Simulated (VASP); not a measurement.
# BaScO2F (P4/mmm) in VASP: notebook

Runs on BaScO2F. Level: PBEsol. Tasks: single point.

All numbers are computed with VASP 6.6.1; they aren't measurements. Logs are shortened: lines on timing, memory, paths and dates and some standing lists are left out, and cuts for length are marked.

### Step 1. The cell of the first run

Symmetry: P4/mmm, No. 123, tetragonal system. Conventional cell: a = 3.891 Å, b = 3.891 Å, c = 4.211 Å, α = 90.00°, β = 90.00°, γ = 90.00°. Within 3.6 Å of Ba (site symmetry 4/mmm) lie 4 F at 2.75 Å and 8 O at 2.87 Å and 8 Sc at 3.46 Å. Within 2.6 Å of Sc (site symmetry 4/mmm) lie 4 O at 1.95 Å and 2 F at 2.11 Å. O (site symmetry mmm) has 2 Sc at 1.95 Å within 2.6 Å. F (site symmetry 4/mmm) has 2 Sc at 2.11 Å and 4 Ba at 2.75 Å and 8 O at 2.87 Å within 2.9 Å.

### Step 2. Single point, PBEsol (strain -0.0750 x Voigt [1, 1, 0, 0, 0, 0])

The input, INCAR:

```
SYSTEM = BaScO2F
ALGO = Normal ; EDIFF = 1E-6
ENCUT = 520 ; GGA = PS
ISIF = 2 ; ISMEAR = 0
LASPH = .TRUE. ; LCHARG = .FALSE.
LREAL = .FALSE. ; LWAVE = .FALSE.
NBANDS = 28 ; NELM = 100
PREC = Accurate ; SIGMA = 0.05
```

The input, KPOINTS:

```
k-points
0
G
  6 6 6
  0 0 0
```

The input, POSCAR:

```
BaScO2F
1.0
    3.8914259750      0.0000000000      0.0000000000
    0.0000000000      3.8914259750      0.0000000000
    0.0000000000      0.0000000000      4.2114130000
Ba Sc O F
1 1 2 1
Direct
    0.5000000000      0.5000000000      0.5000000000
    0.0000000000      0.0000000000      0.0000000000
    0.5000000000      0.0000000000      0.0000000000
    0.0000000000      0.5000000000      0.0000000000
    0.0000000000      0.0000000000      0.5000000000
```

Potentials or basis: VASP PAW PBE potentials, release 64 (Ba_sv, Sc_sv, O, F).

The run is started by

```sh
cat potpaw_PBE.64/Ba_sv/POTCAR potpaw_PBE.64/Sc_sv/POTCAR potpaw_PBE.64/O/POTCAR potpaw_PBE.64/F/POTCAR > POTCAR
mpirun -np 1 vasp_std > vasp.out
```

OUTCAR:

```text
SYSTEM = BaScO2F
   EDIFF = 1E-6
   ENCUT = 520
   GGA = PS
   ISIF = 2
   ISMEAR = 0
   LASPH = .TRUE.
   LREAL = .FALSE.
   NELM = 100
   PREC = Accurate

 ion  position               nearest neighbor table
   1  0.500  0.500  0.500-   5 2.75   5 2.75   5 2.75   5 2.75   4 2.87   3 2.87   4 2.87   3 2.87
                             4 2.87   3 2.87   4 2.87   3 2.87   2 3.46   2 3.46   2 3.46   2 3.46
   2  0.000  0.000  0.000-   3 1.95   4 1.95   4 1.95   3 1.95   5 2.11   5 2.11   1 3.46   1 3.46
                             1 3.46   1 3.46   1 3.46   1 3.46   1 3.46   1 3.46
   3  0.500  0.000  0.000-   2 1.95   2 1.95   1 2.87   1 2.87   1 2.87   1 2.87
   4  0.000  0.500  0.000-   2 1.95   2 1.95   1 2.87   1 2.87   1 2.87   1 2.87
   5  0.000  0.000  0.500-   2 2.11   2 2.11   1 2.75   1 2.75   1 2.75   1 2.75

  LATTYP: Found a simple tetragonal cell.
 ALAT       =     3.8914259750
 C/A-ratio  =     1.0822287324

  Lattice vectors:

 A1 = (   3.8914259750,   0.0000000000,   0.0000000000)
 A2 = (   0.0000000000,   3.8914259750,   0.0000000000)
 A3 = (   0.0000000000,   0.0000000000,   4.2114130000)

Analysis of symmetry for initial positions (statically):
=====================================================================
 Subroutine PRICEL returns:
 Original cell was already a primitive cell.

 Routine SETGRP: Setting up the symmetry group for a
 simple tetragonal supercell.

 Subroutine GETGRP returns: Found 16 space group operations
 (whereof 16 operations were pure point group operations)
 out of a pool of 16 trial point group operations.

The static configuration has the point symmetry D_4h.

Analysis of symmetry for dynamics (positions and initial velocities):
=====================================================================
 Subroutine PRICEL returns:
 Original cell was already a primitive cell.

 Routine SETGRP: Setting up the symmetry group for a
 simple tetragonal supercell.

 Subroutine GETGRP returns: Found 16 space group operations
 (whereof 16 operations were pure point group operations)
 out of a pool of 16 trial point group operations.

The dynamic configuration has the point symmetry D_4h.

 Subroutine INISYM returns: Found 16 space group operations
 (whereof 16 operations are pure point group operations),
 and found     1 'primitive' translations

----------------------------------------------------------------------------------------

                                     Primitive cell

  volume of cell :      63.7743
[... 92 lines left out ...]
   LASPH  =      T    aspherical Exc in radial PAW
   ENCUT  =  520.0 eV  38.22 Ry    6.18 a.u.   7.24  7.24  7.83*2*pi/ulx,y,z
   NELM   =    100;   NELMIN=  2; NELMDL= -5     # of ELM steps
   EDIFF  = 0.1E-05   stopping-criterion for ELM
   LREAL  =      F    real-space projection
   EDIFFG = 0.1E-04   stopping-criterion for IOM
   NSW    =      0    number of steps for IOM
   IBRION =     -1    ionic relax: 0-MD 1-quasi-New 2-CG
   NFREE  =      0    steps in history (QN), initial steepest desc. (CG)
   ISIF   =      2    stress and relaxation
   ISYM   =      2    0-nonsym 1-usesym 2-fastsym
   POTIM  = 0.5000    time-step for ionic-motion
   TEBEG  =    0.0;   TEEND  =   0.0 temperature during run
   PSTRESS=    0.0 pullay stress
   NELECT =      40.0000    total number of electrons
   NUPDOWN=      -1.0000    fix difference up-down
   EMIN   =  10.00;   EMAX   =-10.00  energy-range for DOS
   EFERMI =   0.00;   METHOD = LEGACY
   ISMEAR =     0;   SIGMA  =   0.05  broadening in eV -4-tet -1-fermi 0-gaus
   EFERMI_NEDOS =   21; number of points for ismear=-14 and -15
   IALGO  =     38    algorithm
   IMIX   =      4    mixing-type and parameters
     AMIX     =   0.40;   BMIX     =  1.00
     AMIX_MAG =   1.60;   BMIX_MAG =  1.00
  volume/ion in A,a.u.               =      12.75        86.07
  Fermi-wavevector in a.u.,A,eV,Ry     =   1.401349  2.648166 26.718843  1.963780
  Thomas-Fermi vector in A             =   2.524219
   LORBIT       =      0    0 simple, 1 ext, 2 COOP (PROOUT), +10 PAW based schemes
   GGA     = PS    functional components
   LHFCALC =     F    Hartree Fock is set to
   AEXX    =    0.0000 exact exchange contribution
   IVDW    =     0    specifies the selected vdW correction
   LEPSILON=     F    determine dielectric tensor
   LRPA    =     F    only Hartree local field effects (RPA)
 non-spin polarized calculation
 Gauss-broadening in eV      SIGMA  =   0.05
  energy-cutoff  :      520.00
  volume of cell :       63.77
 maximum number of plane-waves:      1744
 NGX is ok and might be reduce to    30
   NGX = 15   NGY = 15   NGZ = 15

 number of electron      39.9999998 magnetization

 Free energy of the ion-electron system (eV)
  ---------------------------------------------------
  ext. energy  EPLUGINS =         0.00000000
  ---------------------------------------------------
  free energy    TOTEN  =       -37.59931121 eV

  energy without entropy =      -37.59931121  energy(sigma->0) =      -37.59931121

 E-fermi :   4.4076     XC(G=0): -11.4386

 val. band max:        4.0900534698   @ k =   0.5000   0.5000   0.5000
 cond. band min:       6.8854975188   @ k =   0.0000   0.0000   0.0000
 fundamental gap:      2.7954440490
 Fermi energy:         4.4075824887

 k-point     1 :       0.0000    0.0000    0.0000
  band No.  band energies     occupation
      1     -42.9218      2.00000
      2     -22.4940      2.00000
      3     -22.0732      2.00000
      4     -21.7978      2.00000
      5     -21.7978      2.00000
      6     -20.4132      2.00000
[... 733 lines left out ...]
     27      12.1542      0.00000
     28      12.2957      0.00000

 [... further k-points ...]
[... 5 lines left out ...]
  --------------------------------------------------------------------------------------
  -------------------------------------------------------------------------------------
  Total       11.8794120     11.8794120      1.9441359      0.0000000     -0.0000000      0.0000000
  in kB      298.4421407    298.4421407     48.8418179      0.0000000     -0.0000000      0.0000000
  external PRESSURE =     215.2420331 kB  Pullay stress =       0.0000000 kB

 VOLUME and BASIS-vectors are now :
 -----------------------------------------------------------------------------
  energy-cutoff  :      520.00
  volume of cell :       63.77
      direct lattice vectors                 reciprocal lattice vectors
     3.891425975  0.000000000  0.000000000     0.256975208  0.000000000  0.000000000
     0.000000000  3.891425975  0.000000000     0.000000000  0.256975208  0.000000000
     0.000000000  0.000000000  4.211413000     0.000000000  0.000000000  0.237449996

 POSITION                                       TOTAL-FORCE (eV/Angst)
 -----------------------------------------------------------------------------------
      1.94571      1.94571      2.10571         0.000000      0.000000      0.000000
      0.00000      0.00000      0.00000         0.000000      0.000000      0.000000
      1.94571      0.00000      0.00000         0.000000      0.000000      0.000000
      0.00000      1.94571      0.00000         0.000000      0.000000      0.000000
      0.00000      0.00000      2.10571         0.000000      0.000000      0.000000
 -----------------------------------------------------------------------------------
    total drift:                                0.000000     -0.000000      0.000000

  FREE ENERGIE OF THE ION-ELECTRON SYSTEM (eV)
  ---------------------------------------------------
  free  energy   TOTEN  =       -37.5993112141 eV

  energy  without entropy=      -37.5993112141  energy(sigma->0) =      -37.59931121
```

It took 37 s on 1 thread of Intel Xeon 6975P-C (Granite Rapids), shared host; peak memory 0.23 GiB.

Results:

| Property | Result |
| --- | --- |
| Free energy | -37.5993 eV |
| Pressure | 21.5 GPa |
| Band gap on the k mesh | 2.80 eV (least direct gap 3.10 eV) |

Caveat: the cell differs from its parent crystal (strain -0.0750 x Voigt [1, 1, 0, 0, 0, 0]); the pressure is far from zero, so the cell isn’t at rest at this level; the potentials were made for another functional, which shifts forces and pressure; spin-orbit coupling is left out, which moves the levels of the heavy elements. A k mesh can miss the band edges.

### Step 3. Single point, PBEsol (strain -0.0375 x Voigt [1, 1, 0, 0, 0, 0])

The input, INCAR:

```
PREC = Accurate
ENCUT = 520
EDIFF = 1E-7
ISMEAR = 0
SIGMA = 0.05
LREAL = F
LASPH = T
NELM = 60
ALGO = Normal
ISIF = 2
LWAVE = F
LCHARG = F
GGA = PS
NBANDS = 28
```

The input, KPOINTS:

```
regular mesh
0
Gamma
  6 6 6
```

Changes to POSCAR since step 2:

```diff
@@ -2,4 +2,4 @@
 1.0
-    3.8914259750      0.0000000000      0.0000000000
-    0.0000000000      3.8914259750      0.0000000000
+    4.0491864875      0.0000000000      0.0000000000
+    0.0000000000      4.0491864875      0.0000000000
     0.0000000000      0.0000000000      4.2114130000
```

Potentials or basis: VASP PAW PBE potentials, release 64 (Ba_sv, Sc_sv, O, F).

The run is started by

```sh
cat potpaw_PBE.64/Ba_sv/POTCAR potpaw_PBE.64/Sc_sv/POTCAR potpaw_PBE.64/O/POTCAR potpaw_PBE.64/F/POTCAR > POTCAR
mpirun -np 1 vasp_std > vasp.out
```

Wall time 48 s (1 thread of Intel Xeon 6975P-C (Granite Rapids), shared host); peak memory 0.23 GiB.

It converged, with:

- Free energy: -38.2160 eV
- Pressure: 5.7 GPa
- Band gap on the k mesh: 2.99 eV (least direct gap 3.36 eV)

Stress tensor (GPa, compression positive):
```
 8.82  0.00  0.00
 0.00  8.82  0.00
 0.00  0.00 -0.65
```

Levels at points of the mesh, in eV from the valence-band top:
| k point | band 16 | band 17 | band 18 | band 19 | band 20 | band 21 | band 22 | band 23 | band 24 | band 25 |
| --- | --- | --- | --- | --- | --- | --- | --- | --- | --- | --- |
| (0.00, 0.00, 0.00) | -1.77 | -1.38 | -1.33 | -0.37 | -0.37 | 2.99 | 2.99 | 3.21 | 3.23 | 3.38 |
| (0.50, 0.00, 0.00) | -2.10 | -2.05 | -2.02 | -1.80 | -1.09 | 3.48 | 4.65 | 5.23 | 5.33 | 5.53 |
| (0.50, 0.50, 0.00) | -3.79 | -3.28 | -2.90 | -2.90 | -0.08 | 4.26 | 5.23 | 5.23 | 5.96 | 7.03 |
| (0.00, 0.00, 0.50) | -2.44 | -2.44 | -2.26 | -0.49 | -0.49 | 3.85 | 4.28 | 4.28 | 5.14 | 5.19 |
| (0.50, 0.00, 0.50) | -2.51 | -2.13 | -1.36 | -1.17 | -1.12 | 3.98 | 5.36 | 5.52 | 5.77 | 5.97 |
| (0.50, 0.50, 0.50) | -3.26 | -2.68 | -1.61 | -1.61 | 0.00 | 4.27 | 5.29 | 5.29 | 5.67 | 5.67 |

Caveat: the cell differs from its parent crystal (strain -0.0375 x Voigt [1, 1, 0, 0, 0, 0]); the pressure is far from zero, so the cell isn’t at rest at this level; the potentials were made for another functional, which shifts forces and pressure; spin-orbit coupling is left out, which moves the levels of the heavy elements.

### Step 4. Single point, PBEsol (strain +0.0375 x Voigt [1, 1, 0, 0, 0, 0])

The input, INCAR:

```
  PREC = Accurate
  ENCUT = 520
  EDIFF = 1E-7
  ISMEAR = 0
  SIGMA = 0.05
  LREAL = False
  LASPH = True
  NELM = 60
  ALGO = Normal
  ISIF = 2
  LWAVE = False
  LCHARG = False
  GGA = PS
  NBANDS = 28
```

KPOINTS is that of step 3.

Changes to POSCAR since step 3:

```diff
@@ -2,4 +2,4 @@
 1.0
-    4.0491864875      0.0000000000      0.0000000000
-    0.0000000000      4.0491864875      0.0000000000
+    4.3647075125      0.0000000000      0.0000000000
+    0.0000000000      4.3647075125      0.0000000000
     0.0000000000      0.0000000000      4.2114130000
```

The run is started by

```sh
cat potpaw_PBE.64/Ba_sv/POTCAR potpaw_PBE.64/Sc_sv/POTCAR potpaw_PBE.64/O/POTCAR potpaw_PBE.64/F/POTCAR > POTCAR
mpirun -np 1 vasp_std > vasp.out
```

Wall time 45 s (1 thread of Intel Xeon 6975P-C (Granite Rapids), shared host); peak memory 0.24 GiB.

It converged, with:

```
Free energy            : -37.9520 eV
Pressure               : -11.3 GPa
Band gap on the k mesh : 2.85 eV (least direct gap 3.21 eV)
```

Stress tensor (GPa, compression positive):
```
-13.20   0.00   0.00
  0.00 -13.20   0.00
  0.00   0.00  -7.53
```

Levels at points of the mesh, in eV from the valence-band top:
```csv
k point,band 18,band 19,band 20,band 21,band 22,band 23
"(0.00, 0.00, 0.00)",-0.89,-0.36,-0.36,2.85,2.85,2.95
"(0.50, 0.00, 0.00)",-1.45,-1.31,-1.19,3.11,4.26,4.48
"(0.50, 0.50, 0.00)",-2.01,-2.01,-0.10,4.12,4.27,4.27
"(0.00, 0.00, 0.50)",-1.71,-0.53,-0.53,3.35,3.84,3.84
"(0.50, 0.00, 0.50)",-1.27,-1.07,-0.85,3.60,4.50,4.63
"(0.50, 0.50, 0.50)",-1.11,-1.11,0.00,4.09,4.72,4.72
```

Caveat: the cell differs from its parent crystal (strain +0.0375 x Voigt [1, 1, 0, 0, 0, 0]); the pressure is far from zero, so the cell isn’t at rest at this level; the potentials were made for another functional, which shifts forces and pressure; spin-orbit coupling is left out, which moves the levels of the heavy elements. A k mesh can miss the band edges.

### Step 5. Single point, PBEsol (strain +0.0750 x Voigt [1, 1, 0, 0, 0, 0])

The input, INCAR:

```
SYSTEM = BaScO2F
PREC = Accurate
ENCUT = 520
EDIFF = 1E-6
ISMEAR = 0
SIGMA = 0.05
LREAL = .False.
LASPH = .True.
NELM = 80
ALGO = Normal
ISIF = 2
LWAVE = .False.
LCHARG = .False.
GGA = PS
NBANDS = 28
```

The input, KPOINTS:

```
regular mesh
0
Gamma
  6 6 6
  0 0 0
```

Changes to POSCAR since step 4:

```diff
@@ -2,4 +2,4 @@
 1.0
-    4.3647075125      0.0000000000      0.0000000000
-    0.0000000000      4.3647075125      0.0000000000
+    4.5224680250      0.0000000000      0.0000000000
+    0.0000000000      4.5224680250      0.0000000000
     0.0000000000      0.0000000000      4.2114130000
```

The run is started by

```sh
cat potpaw_PBE.64/Ba_sv/POTCAR potpaw_PBE.64/Sc_sv/POTCAR potpaw_PBE.64/O/POTCAR potpaw_PBE.64/F/POTCAR > POTCAR
mpirun -np 1 vasp_std > vasp.out
```

It took 74 s on 1 thread of Intel Xeon 6975P-C (Granite Rapids), shared host; peak memory 0.26 GiB.

Results (log left out):

- Free energy: -37.3681 eV
- Pressure: -15.4 GPa
- Band gap on the k mesh: 2.71 eV (least direct gap 3.04 eV)

Stress tensor (GPa, compression positive):
```
-18.38   0.00   0.00
  0.00 -18.38   0.00
  0.00   0.00  -9.43
```

Levels at points of the mesh, in eV from the valence-band top:
```tsv
k point	band 18	band 19	band 20	band 21	band 22	band 23
(0.00, 0.00, 0.00)	-0.70	-0.33	-0.33	2.71	2.71	2.73
(0.50, 0.00, 0.00)	-1.20	-1.18	-1.13	2.90	3.83	4.02
(0.50, 0.50, 0.00)	-1.65	-1.65	-0.11	3.84	3.84	4.01
(0.00, 0.00, 0.50)	-1.48	-0.52	-0.52	3.09	3.61	3.61
(0.50, 0.00, 0.50)	-1.25	-0.95	-0.76	3.40	4.04	4.24
(0.50, 0.50, 0.50)	-0.94	-0.94	0.00	4.02	4.30	4.30
```

Caveat: the cell differs from its parent crystal (strain +0.0750 x Voigt [1, 1, 0, 0, 0, 0]); the pressure is far from zero, so the cell isn’t at rest at this level; the potentials were made for another functional, which shifts forces and pressure; spin-orbit coupling is left out, which moves the levels of the heavy elements.

### Step 6. Overview

| cell | gap on the mesh (eV) | pressure (GPa) |
| --- | --- | --- |
| a = 3.891, b = 3.891, c = 4.211 Å, 5 atoms | 2.80 | 21.5 |
| a = 4.049, b = 4.049, c = 4.211 Å, 5 atoms | 2.99 | 5.7 |
| a = 4.365, b = 4.365, c = 4.211 Å, 5 atoms | 2.85 | -11.3 |
| a = 4.522, b = 4.522, c = 4.211 Å, 5 atoms | 2.71 | -15.4 |

Alike in all rows: task single point; level PBEsol; potentials or basis VASP PAW PBE potentials, release 64 (Ba_sv, Sc_sv, O, F); no spin polarisation; k mesh 6 × 6 × 6; cutoff (eV) 520; smearing gaussian 0.05 eV.

Caveats: the pressure is far from zero, so the cell isn’t at rest at this level; the potentials were made for another functional, which shifts forces and pressure; spin-orbit coupling is left out, which moves the levels of the heavy elements.

Absolute energies hang on the potentials; compare differences alone.
